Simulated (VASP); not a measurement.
# Sr4In2Pt3 (a cell with a defect) in VASP: further runs

One crystal, Sr4In2Pt3 (a cell with a defect), is run at these levels: PBE; tasks: single point.

Program: VASP 6.6.1. These are calculated values, not measurements. Logs are shortened: lines on timing, memory, paths and dates and some standing lists are left out, and cuts for length are marked.

## Step 1: The structure

The cell holds a defect, 9 atoms: a = 5.944 Å, b = 5.944 Å, c = 8.303 Å, α = 78.65°, β = 78.65°, γ = 60.52°.

## Step 2: Single point, PBE

INCAR reads:

```
ALGO = Fast
EDIFF = 1E-6
ENCUT = 520
GGA = PE
ISIF = 2
ISMEAR = 0
LASPH = T
LCHARG = F
LREAL = F
LWAVE = F
NBANDS = 58
NELM = 100
PREC = Accurate
SIGMA = 0.1
```

KPOINTS reads:

```
k-points
0
Gamma
  3 3 2
```

POSCAR reads:

```
Sr4In2Pt3
1.0
    5.1340080000      2.9950050000      0.0000000000
    5.1340080000     -2.9950050000      0.0000000000
    1.8917630000      0.0000000000     -8.0846330000
Pt In Sr
3 2 4
Direct
    0.2767181136      0.9938057312      1.0025644949
    0.7279137461     -0.0072175809      0.0022228591
    0.9949505574      0.2744228789      0.4952336117
    0.1460025463      0.8606507689      0.7461145113
    0.8540037768      0.1473481953      0.2485739303
    0.4940366480      0.2145516388      0.6492563113
    0.7966388622      0.5002440315      0.8453277966
    0.5002679575      0.7952414216      0.3525169293
    0.2095915135      0.4878882109      0.1433977275
```

Potentials or basis: VASP PAW PBE potentials, release 64 (Pt, In_d, Sr_sv).

Started as:

```
> cat potpaw_PBE.64/Pt/POTCAR potpaw_PBE.64/In_d/POTCAR potpaw_PBE.64/Sr_sv/POTCAR > POTCAR
> mpirun -np 1 vasp_std > vasp.out
```

OUTCAR:

```text
EDIFF = 1E-6
   ENCUT = 520
   GGA = PE
   ISIF = 2
   ISMEAR = 0
   LASPH = T
   LREAL = F
   NELM = 100
   PREC = Accurate

 ion  position               nearest neighbor table
   1  0.277  0.994  0.003-   2 2.68   4 2.77   5 2.79   9 3.19   9 3.19   8 3.20   7 3.22   6 3.26
                             2 3.27   7 3.29
   2  0.728  0.993  0.002-   1 2.68   5 2.76   4 2.82   9 3.17   8 3.22   7 3.23   9 3.25   6 3.25
                             7 3.25   1 3.27
   3  0.995  0.274  0.495-   5 2.72   4 2.78   6 3.16   8 3.17   7 3.20   9 3.23   8 3.26   6 3.29

   4  0.146  0.861  0.746-   1 2.77   3 2.78   2 2.82   7 3.50   8 3.50   6 3.51   6 3.52   7 3.55
                             6 3.55   7 3.55   9 3.57
   5  0.854  0.147  0.249-   3 2.72   2 2.76   1 2.79   9 3.48   8 3.53   9 3.54   8 3.54   8 3.55
                             6 3.56   7 3.56   9 3.61
   6  0.494  0.215  0.649-   3 3.16   2 3.25   1 3.26   3 3.29   4 3.51   4 3.52   4 3.55   5 3.56
                             7 3.74   7 3.77   8 3.82   8 3.84   7 3.85   9 4.42   9 4.53
   7  0.797  0.500  0.845-   3 3.20   1 3.22   2 3.23   2 3.25   1 3.29   4 3.50   4 3.55   4 3.55
                             5 3.56   6 3.74   6 3.77   9 3.78   6 3.85   9 3.88   8 4.46   8 4.57
   8  0.500  0.795  0.353-   3 3.17   1 3.20   2 3.22   3 3.26   4 3.50   5 3.53   5 3.54   5 3.55
                             9 3.78   6 3.82   6 3.84   9 3.86   9 3.86   7 4.46   7 4.57
   9  0.210  0.488  0.143-   2 3.17   1 3.19   1 3.19   3 3.23   2 3.25   5 3.48   5 3.54   4 3.57
                             5 3.61   7 3.78   8 3.78   8 3.86   8 3.86   7 3.88   6 4.42   6 4.53

  LATTYP: Found a base centered monoclinic cell.
 ALAT       =    10.2680160000
 B/A-ratio  =     0.5833658615
 C/A-ratio  =     0.8086289498
 COS(beta)  =    -0.2278404894

  Lattice vectors:

 A1 = (  -5.1340080000,  -2.9950050000,   0.0000000000)
 A2 = (  -5.1340080000,   2.9950050000,   0.0000000000)
 A3 = (   1.8917630000,   0.0000000000,  -8.0846330000)

Analysis of symmetry for initial positions (statically):
=====================================================================
 Subroutine PRICEL returns:
 Original cell was already a primitive cell.

 Routine SETGRP: Setting up the symmetry group for a
 base centered monoclinic supercell.

 Subroutine GETGRP returns: Found  1 space group operations
 (whereof  1 operations were pure point group operations)
 out of a pool of  4 trial point group operations.

The static configuration has the point symmetry C_1 .

Analysis of symmetry for dynamics (positions and initial velocities):
=====================================================================
 Subroutine PRICEL returns:
 Original cell was already a primitive cell.

 Routine SETGRP: Setting up the symmetry group for a
 base centered monoclinic supercell.

 Subroutine GETGRP returns: Found  1 space group operations
 (whereof  1 operations were pure point group operations)
 out of a pool of  4 trial point group operations.

The dynamic configuration has the point symmetry C_1 .

 Subroutine INISYM returns: Found  1 space group operations
 (whereof  1 operations are pure point group operations),
 and found     1 'primitive' translations

----------------------------------------------------------------------------------------

                                     Primitive cell

  volume of cell :     248.6248

  direct lattice vectors                    reciprocal lattice vectors
     5.134008000  2.995005000  0.000000000     0.097389798  0.166944629  0.022788717
     5.134008000 -2.995005000  0.000000000     0.097389798 -0.166944629  0.022788717
     1.891763000  0.000000000 -8.084633000     0.000000000  0.000000000 -0.123691453

  length of vectors
     5.943744030  5.943744030  8.303014994     0.194613996  0.194613996  0.123691453

  position of ions in fractional coordinates (direct lattice)
     0.276718114  0.993805731  0.002564495
     0.727913746  0.992782419  0.002222859
     0.994950557  0.274422879  0.495233612
     0.146002546  0.860650769  0.746114511
     0.854003777  0.147348195  0.248573930
     0.494036648  0.214551639  0.649256311
     0.796638862  0.500244032  0.845327797
     0.500267958  0.795241422  0.352516929
     0.209591514  0.487888211  0.143397728

  ion indices of the primitive-cell ions
   primitive index   ion index
                 1           1
                 2           2
                 3           3
                 4           4
                 5           5
                 6           6
                 7           7
                 8           8
                 9           9

----------------------------------------------------------------------------------------

 KPOINTS: k-points

Automatic generation of k-mesh.
 Grid dimensions read from file:
 generate k-points for:    3    3    2

 Generating k-lattice:

  Cartesian coordinates                     Fractional coordinates (reciprocal lattice)
     0.032463266  0.055648210  0.007596239     0.333333333  0.000000000 -0.000000000
     0.032463266 -0.055648210  0.007596239     0.000000000  0.333333333 -0.000000000
     0.000000000  0.000000000 -0.061845726     0.000000000  0.000000000  0.500000000

  Length of vectors
     0.064871332  0.064871332  0.061845726

  Shift w.r.t. Gamma in fractional coordinates (k-lattice)
     0.000000000  0.000000000  0.000000000

 Subroutine IBZKPT returns following result:
 ===========================================

 Found     10 irreducible k-points:

 Following reciprocal coordinates:
            Coordinates               Weight
  0.000000  0.000000  0.000000      1.000000
  0.333333  0.000000  0.000000      2.000000
 -0.000000 -0.333333 -0.000000      2.000000
  0.333333  0.333333  0.000000      2.000000
 -0.333333  0.333333  0.000000      2.000000
  0.000000  0.000000  0.500000      1.000000
  0.333333  0.000000  0.500000      2.000000
 -0.000000 -0.333333  0.500000      2.000000
  0.333333  0.333333  0.500000      2.000000
 -0.333333  0.333333  0.500000      2.000000
   k-points           NKPTS =     10   k-points in BZ     NKDIM =     10   number of bands    NBANDS=     58
   number of dos      NEDOS =    301   number of ions     NIONS =      9
   total plane-waves  NPLWV = 147456
   dimension x,y,z NGX =    48 NGY =   48 NGZ =   64
   dimension x,y,z NGXF=    96 NGYF=   96 NGZF=  128
   ions per type =               3   2   4
   NGX,Y,Z   is equivalent  to a cutoff of  13.43, 13.43, 12.81 a.u.
   NGXF,Y,Z  is equivalent  to a cutoff of  26.85, 26.85, 25.63 a.u.
 SYSTEM =  unknown system
   PREC   = accura    normal or accurate (medium, high low for compatibility)
   ISTART =      0    job   : 0-new  1-cont  2-samecut
   ICHARG =      2    charge: 1-file 2-atom 10-const
   ISPIN  =      1    spin polarized calculation?
   LNONCOLLINEAR =      F non collinear calculations
   LSORBIT =      F    spin-orbit coupling
   LASPH  =      T    aspherical Exc in radial PAW
   ENCUT  =  520.0 eV  38.22 Ry    6.18 a.u.  11.05 11.05 15.44*2*pi/ulx,y,z
   NELM   =    100;   NELMIN=  2; NELMDL= -5     # of ELM steps
   EDIFF  = 0.1E-05   stopping-criterion for ELM
   LREAL  =      F    real-space projection
   EDIFFG = 0.1E-04   stopping-criterion for IOM
   NSW    =      0    number of steps for IOM
   IBRION =     -1    ionic relax: 0-MD 1-quasi-New 2-CG
   NFREE  =      0    steps in history (QN), initial steepest desc. (CG)
   ISIF   =      2    stress and relaxation
   ISYM   =      2    0-nonsym 1-usesym 2-fastsym
   POTIM  = 0.5000    time-step for ionic-motion
   TEBEG  =    0.0;   TEEND  =   0.0 temperature during run
   PSTRESS=    0.0 pullay stress
   NELECT =      96.0000    total number of electrons
   NUPDOWN=      -1.0000    fix difference up-down
   EMIN   =  10.00;   EMAX   =-10.00  energy-range for DOS
   EFERMI =   0.00;   METHOD = LEGACY
   ISMEAR =     0;   SIGMA  =   0.10  broadening in eV -4-tet -1-fermi 0-gaus
   EFERMI_NEDOS =   21; number of points for ismear=-14 and -15
   IALGO  =     68    algorithm
   IMIX   =      4    mixing-type and parameters
     AMIX     =   0.40;   BMIX     =  1.00
     AMIX_MAG =   1.60;   BMIX_MAG =  1.00
  volume/ion in A,a.u.               =      27.62       186.42
  Fermi-wavevector in a.u.,A,eV,Ry     =   1.192112  2.252765 19.335666  1.421131
  Thomas-Fermi vector in A             =   2.328158
   LORBIT       =      0    0 simple, 1 ext, 2 COOP (PROOUT), +10 PAW based schemes
   GGA     = PE    functional components
   LHFCALC =     F    Hartree Fock is set to
   AEXX    =    0.0000 exact exchange contribution
   IVDW    =     0    specifies the selected vdW correction
   LEPSILON=     F    determine dielectric tensor
   LRPA    =     F    only Hartree local field effects (RPA)
 non-spin polarized calculation
 RMM-DIIS sequential band-by-band and
 Gauss-broadening in eV      SIGMA  =   0.10
  energy-cutoff  :      520.00
  volume of cell :      248.62
 maximum number of plane-waves:      6707
 NGX is ok and might be reduce to    48
   NGX = 23   NGY = 23   NGZ = 31

 number of electron      96.0000002 magnetization

 Free energy of the ion-electron system (eV)
  ---------------------------------------------------
  ext. energy  EPLUGINS =         0.00000000
  ---------------------------------------------------
  free energy    TOTEN  =       -36.09770738 eV

  energy without entropy =      -36.07548459  energy(sigma->0) =      -36.08659599

 E-fermi :   5.1285     XC(G=0):  -9.7707

 val. band max:        5.0979785265   @ k =   0.0000   0.0000   0.5000
 cond. band min:       5.1941365483   @ k =  -0.0000  -0.3333  -0.0000
 fundamental gap:      0.0961580218
 Fermi energy:         5.1285139331

 k-point     1 :       0.0000    0.0000    0.0000
  band No.  band energies     occupation
      1     -30.4895      2.00000
      2     -30.4660      2.00000
      3     -30.3185      2.00000
      4     -30.2958      2.00000
      5     -12.7327      2.00000
      6     -12.6142      2.00000
[... 50 lines left out ...]
     57       6.9992      0.00000
     58       7.4062      0.00000

 k-point     2 :       0.3333    0.0000    0.0000
  band No.  band energies     occupation
      1     -30.4879      2.00000
      2     -30.4652      2.00000
      3     -30.3153      2.00000
      4     -30.3008      2.00000
      5     -12.7408      2.00000
      6     -12.6414      2.00000
[... 50 lines left out ...]
     57       7.8232      0.00000
     58       7.8389      0.00000

 k-point     3 :      -0.0000   -0.3333   -0.0000
  band No.  band energies     occupation
      1     -30.4836      2.00000
      2     -30.4696      2.00000
      3     -30.3192      2.00000
      4     -30.2966      2.00000
      5     -12.7269      2.00000
      6     -12.6841      2.00000
[... 362 lines left out ...]
      3     -30.3154      2.00000
      4     -30.3009      2.00000
      5     -12.7374      2.00000
      6     -12.6720      2.00000
[... 50 lines left out ...]
     57       7.7071      0.00000
     58       8.0920      0.00000

 k-point    10 :      -0.3333    0.3333    0.5000
  band No.  band energies     occupation
      1     -30.4825      2.00000
      2     -30.4694      2.00000
      3     -30.3156      2.00000
      4     -30.3013      2.00000
      5     -12.7329      2.00000
      6     -12.6855      2.00000
[... 50 lines left out ...]
     57       7.8537      0.00000
     58       8.3650      0.00000

------------------------ aborting loop because EDIFF is reached ----------------------------------------

  FORCE on cell =-STRESS in cart. coord.  units (eV):
  Direction    XX          YY          ZZ          XY          YZ          ZX
  --------------------------------------------------------------------------------------
  -------------------------------------------------------------------------------------
  Total        3.4298155      2.0228189      2.3747624     -1.6658243     -0.1150610     -1.0829688
  in kB       22.1022731     13.0353649     15.3033444    -10.7348352     -0.7414712     -6.9788223
  external PRESSURE =      16.8136608 kB  Pullay stress =       0.0000000 kB

 VOLUME and BASIS-vectors are now :
 -----------------------------------------------------------------------------
  energy-cutoff  :      520.00
  volume of cell :      248.62
      direct lattice vectors                 reciprocal lattice vectors
     5.134008000  2.995005000  0.000000000     0.097389798  0.166944629  0.022788717
     5.134008000 -2.995005000  0.000000000     0.097389798 -0.166944629  0.022788717
     1.891763000  0.000000000 -8.084633000     0.000000000  0.000000000 -0.123691453

 POSITION                                       TOTAL-FORCE (eV/Angst)
 -----------------------------------------------------------------------------------
      6.52773     -2.14768     -0.02073         0.008963      0.006968      0.002889
      8.83827     -0.79328     -0.01797        -0.010770     -0.006321      0.000918
      7.45384      2.15798     -4.00378         0.001998      0.000826     -0.000632
      6.57964     -2.14037     -6.03206        -0.001840      0.000500      0.002576
      5.61119      2.11644     -2.00963         0.001303     -0.002461     -0.001581
      4.86614      0.83706     -5.24900        -0.001550     -0.004748     -0.002153
      8.25737      0.88770     -6.83417         0.002839     -0.003532      0.000775
      7.31803     -0.88345     -2.84997         0.000081      0.005328      0.000699
      3.85214     -0.83350     -1.15932        -0.001024      0.003439     -0.003490
 -----------------------------------------------------------------------------------
    total drift:                               -0.001282      0.000510      0.001166

  FREE ENERGIE OF THE ION-ELECTRON SYSTEM (eV)
  ---------------------------------------------------
  free  energy   TOTEN  =       -36.0977073777 eV

  energy  without entropy=      -36.0754845927  energy(sigma->0) =      -36.08659599
```

It took 5.3 min on 1 thread of AMD EPYC 9R14 (Zen 4), shared host; peak memory 0.42 GiB.

What came out:

```
Free energy            : -36.0977 eV
Pressure               : 1.7 GPa
Largest force          : 0.013 eV/Å
Band gap on the k mesh : none (metal or under the smearing width)
```

Forces on the atoms (eV/Å):
```
Pt   0.009  0.007  0.003
Pt  -0.011 -0.006  0.001
Pt   0.002  0.001 -0.001
In  -0.002  0.001  0.003
In   0.001 -0.002 -0.002
Sr  -0.002 -0.005 -0.002
Sr   0.003 -0.004  0.001
Sr   0.000  0.005  0.001
Sr  -0.001  0.003 -0.003
```

Caveat: the k mesh is coarse (spacing up to 0.41 Å⁻¹), so the values aren't converged.

(Continued in part 2 of 2.)
